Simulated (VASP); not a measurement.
# PdS2 in VASP: single point with PBEsol+D3(BJ)

Aim: the single point of PdS2 with PBEsol+D3(BJ).

Everything below comes from runs of VASP 6.6.1. Logs are shortened: lines on timing, memory, paths and dates and some standing lists are left out, and cuts for length are marked.

## 1. The cell of the first run

The cell holds a slab with vacuum, 12 atoms: a = 5.396 Å, b = 5.486 Å, c = 37.000 Å, α = 90.00°, β = 90.00°, γ = 90.00°.

## 2. Single point, PBEsol+D3(BJ)

Input file INCAR:

```
SYSTEM = PdS2
PREC     = Accurate       ! precision mode
ENCUT    = 520            ! plane-wave cutoff, eV
EDIFF    = 1E-6           ! SCF threshold, eV
ISMEAR   = -1             ! smearing method
SIGMA    = 0.02           ! smearing width, eV
LREAL    = .False.        ! projectors in reciprocal space
LASPH    = .True.         ! aspherical terms in the spheres
NELM     = 80             ! most SCF steps
ALGO     = Normal         ! electronic algorithm
ISIF     = 2              ! what is computed and relaxed
LWAVE    = .False.        ! write WAVECAR
LCHARG   = .False.        ! write CHGCAR
LDIPOL   = .True.       
IDIPOL   = 3            
DIPOL    = 0.5 0.5 0.500
GGA      = PS             ! functional
IVDW     = 12             ! dispersion correction
NBANDS   = 56             ! bands
```

Input file KPOINTS:

```
Automatic mesh
0
Gamma
  4 4 1
  0 0 0
```

Input file POSCAR:

```
PdS2
1.0
    5.3959831651      0.0000000000      0.0000000000
    0.0000000000      5.4861408946      0.0000000000
    0.0000000000      0.0000000000     37.0000000000
S Pd
8 4
Direct
    0.3947201669      0.8880918324      0.4350852657
    0.1052798331      0.3880918324      0.4350852657
    0.6043545363      0.1101561289      0.4694621453
    0.8956454637      0.6101561289      0.4694621453
    0.1043545363      0.1101561289      0.5305378547
    0.3956454637      0.6101561289      0.5305378547
    0.6052798331      0.3880918324      0.5649147343
    0.8947201669      0.8880918324      0.5649147343
    0.4953912482      0.5017520387      0.4543954267
    0.0046087518      0.0017520387      0.4543954267
    0.5046087518      0.0017520387      0.5456045733
   -0.0046087518      0.5017520387      0.5456045733
```

Potentials or basis: VASP PAW PBE potentials, release 64 (S, Pd).

On the command line:

```bash
cat potpaw_PBE.64/S/POTCAR potpaw_PBE.64/Pd/POTCAR > POTCAR
mpirun -np 1 vasp_std > vasp.out
```

OUTCAR:

```text
SYSTEM = PdS2
   PREC = Accurate
   ENCUT = 520
   EDIFF = 1E-6
   ISMEAR = -1
   LREAL = .False.
   LASPH = .True.
   NELM = 80
   ISIF = 2
   GGA = PS
   IVDW = 12
 IVDW          = 12

 ion  position               nearest neighbor table
   1  0.395  0.888  0.435-   3 2.09   9 2.30  10 2.31
   2  0.105  0.388  0.435-   4 2.09  10 2.30   9 2.31
   3  0.604  0.110  0.469-   1 2.09   9 2.30  10 2.31  11 2.93
   4  0.896  0.610  0.469-   2 2.09  10 2.30   9 2.31  12 2.93
   5  0.104  0.110  0.531-   8 2.09  12 2.30  11 2.31  10 2.93
   6  0.396  0.610  0.531-   7 2.09  11 2.30  12 2.31   9 2.93
   7  0.605  0.388  0.565-   6 2.09  11 2.30  12 2.31
   8  0.895  0.888  0.565-   5 2.09  12 2.30  11 2.31
   9  0.495  0.502  0.454-   3 2.30   1 2.30   4 2.31   2 2.31   6 2.93
  10  0.005  0.002  0.454-   4 2.30   2 2.30   3 2.31   1 2.31   5 2.93
  11  0.505  0.002  0.546-   6 2.30   7 2.30   5 2.31   8 2.31   3 2.93
  12  0.995  0.502  0.546-   5 2.30   8 2.30   6 2.31   7 2.31   4 2.93

  LATTYP: Found a simple orthorhombic cell.
 ALAT       =     5.3959831651
 B/A-ratio  =     1.0167083044
 C/A-ratio  =     6.8569524529

  Lattice vectors:

 A1 = (   5.3959831651,   0.0000000000,   0.0000000000)
 A2 = (   0.0000000000,   5.4861408946,   0.0000000000)
 A3 = (   0.0000000000,   0.0000000000,  37.0000000000)

Analysis of symmetry for initial positions (statically):
=====================================================================
 Subroutine PRICEL returns:
 Original cell was already a primitive cell.

 Routine SETGRP: Setting up the symmetry group for a
 simple orthorhombic supercell.

 Subroutine GETGRP returns: Found  4 space group operations
 (whereof  1 operations were pure point group operations)
 out of a pool of  8 trial point group operations.

The static configuration has the point symmetry C_1 .
 The point group associated with its full space group is C_2v.

Analysis of symmetry for dynamics (positions and initial velocities):
=====================================================================
 Subroutine PRICEL returns:
 Original cell was already a primitive cell.

 Routine SETGRP: Setting up the symmetry group for a
 simple orthorhombic supercell.

 Subroutine GETGRP returns: Found  4 space group operations
 (whereof  1 operations were pure point group operations)
 out of a pool of  8 trial point group operations.

[... 118 lines left out ...]
   EMIN   =  10.00;   EMAX   =-10.00  energy-range for DOS
   EFERMI =   0.00;   METHOD = LEGACY
   ISMEAR =    -1;   SIGMA  =   0.02  broadening in eV -4-tet -1-fermi 0-gaus
   EFERMI_NEDOS =   21; number of points for ismear=-14 and -15
   IALGO  =     38    algorithm
   IMIX   =      4    mixing-type and parameters
     AMIX     =   0.40;   BMIX     =  1.00
     AMIX_MAG =   1.60;   BMIX_MAG =  1.00
  volume/ion in A,a.u.               =      91.28       615.96
  Fermi-wavevector in a.u.,A,eV,Ry     =   0.706409  1.334919  6.789485  0.499013
  Thomas-Fermi vector in A             =   1.792181
   LORBIT       =      0    0 simple, 1 ext, 2 COOP (PROOUT), +10 PAW based schemes
   GGA     = PS    functional components
   LHFCALC =     F    Hartree Fock is set to
   AEXX    =    0.0000 exact exchange contribution
   IVDW    =    12    specifies the selected vdW correction
   LEPSILON=     F    determine dielectric tensor
   LRPA    =     F    only Hartree local field effects (RPA)
 non-spin polarized calculation
  energy-cutoff  :      520.00
  volume of cell :     1095.32
 maximum number of plane-waves:     29540
   NGX = 21   NGY = 21   NGZ =137

 number of electron      88.0000014 magnetization

 dipolmoment           0.000000      0.000000      0.000000 electrons x Angstroem

 Free energy of the ion-electron system (eV)
  ---------------------------------------------------
  ext. energy  EPLUGINS =         0.00000000
  ---------------------------------------------------
  free energy    TOTEN  =       -62.60610068 eV

  energy without entropy =      -62.60610067  energy(sigma->0) =      -62.60610068

 E-fermi :  -2.4199     XC(G=0):  -2.4203

 val. band max:       -2.7395083643   @ k =   0.0000   0.0000   0.0000
 cond. band min:      -2.0733139959   @ k =   0.5000   0.5000   0.0000
 fundamental gap:      0.6661943684
 Fermi energy:        -2.4198789439

 k-point     1 :       0.0000    0.0000    0.0000
  band No.  band energies     occupation
      1     -19.1523      2.00000
      2     -18.8875      2.00000
      3     -18.1097      2.00000
      4     -18.0933      2.00000
      5     -14.8436      2.00000
      6     -14.6473      2.00000
[... 520 lines left out ...]
     55       1.9334      0.00000
     56       1.9334      0.00000

------------------------ aborting loop because EDIFF is reached ----------------------------------------

 vacuum level on the upper side and lower side of the slab       (xc-potential included)        -0.094        -0.094

 Edisp (eV)   -2.79057

 E8    (eV) :    -1.7714

  FORCE on cell =-STRESS in cart. coord.  units (eV):
  Direction    XX          YY          ZZ          XY          YZ          ZX
  --------------------------------------------------------------------------------------
  -------------------------------------------------------------------------------------
  Total      -0.24190    -0.32404    -0.23135     0.00000     0.00000     0.00000
  in kB      -0.35384    -0.47399    -0.33840     0.00000     0.00000     0.00000
  external pressure =       -0.39 kB  Pullay stress =        0.00 kB

 VOLUME and BASIS-vectors are now :
 -----------------------------------------------------------------------------
  energy-cutoff  :      520.00
  volume of cell :     1095.32
      direct lattice vectors                 reciprocal lattice vectors
     5.395983165  0.000000000  0.000000000     0.185323039  0.000000000  0.000000000
     0.000000000  5.486140895  0.000000000     0.000000000  0.182277491  0.000000000
     0.000000000  0.000000000 37.000000000     0.000000000  0.000000000  0.027027027

 POSITION                                       TOTAL-FORCE (eV/Angst)
 -----------------------------------------------------------------------------------
      2.12990      4.87220     16.09815         0.040480      0.038925      0.037377
      0.56809      2.12913     16.09815        -0.040480      0.038925      0.037377
      3.26109      0.60433     17.37010        -0.035848     -0.048274     -0.038940
      4.83289      3.34740     17.37010         0.035848     -0.048274     -0.038940
      0.56310      0.60433     19.62990        -0.035848     -0.048274      0.038940
      2.13490      3.34740     19.62990         0.035848     -0.048274      0.038940
      3.26608      2.12913     20.90185        -0.040480      0.038925     -0.037377
      4.82789      4.87220     20.90185         0.040480      0.038925     -0.037377
      2.67312      2.75268     16.81263        -0.003800      0.009349     -0.008221
      0.02487      0.00961     16.81263         0.003800      0.009349     -0.008221
      2.72286      0.00961     20.18737         0.003800      0.009349      0.008221
      5.37111      2.75268     20.18737        -0.003800      0.009349      0.008221
 -----------------------------------------------------------------------------------
    total drift:                               -0.000000     -0.001665      0.000003

  FREE ENERGIE OF THE ION-ELECTRON SYSTEM (eV)
  ---------------------------------------------------
  free  energy   TOTEN  =       -65.3966716886 eV

  energy  without entropy=      -65.3966716780  energy(sigma->0) =      -65.39667168

 vacuum level on the upper side and lower side of the slab         2.252         2.252
```

Wall time 30 min (1 thread of Intel Xeon Platinum 8259CL at 2.50GHz (Skylake/Cascade Lake), shared host); peak memory 1.1 GiB.

Results:

| Item | Value |
| --- | --- |
| Free energy | -65.3967 eV |
| Largest force | 0.072 eV/Å |
| Band gap on the k mesh | 0.67 eV (least direct gap 1.19 eV) |
| Dispersion energy per atom | -0.233 eV |

Forces on the atoms (eV/Å):
```
S    0.040  0.039  0.037
S   -0.040  0.039  0.037
S   -0.036 -0.048 -0.039
S    0.036 -0.048 -0.039
S   -0.036 -0.048  0.039
S    0.036 -0.048  0.039
S   -0.040  0.039 -0.037
S    0.040  0.039 -0.037
Pd  -0.004  0.009 -0.008
Pd   0.004  0.009 -0.008
Pd   0.004  0.009  0.008
Pd  -0.004  0.009  0.008
```

Caveat: the PAW data sets were made with another functional, which shifts forces and pressure a little.
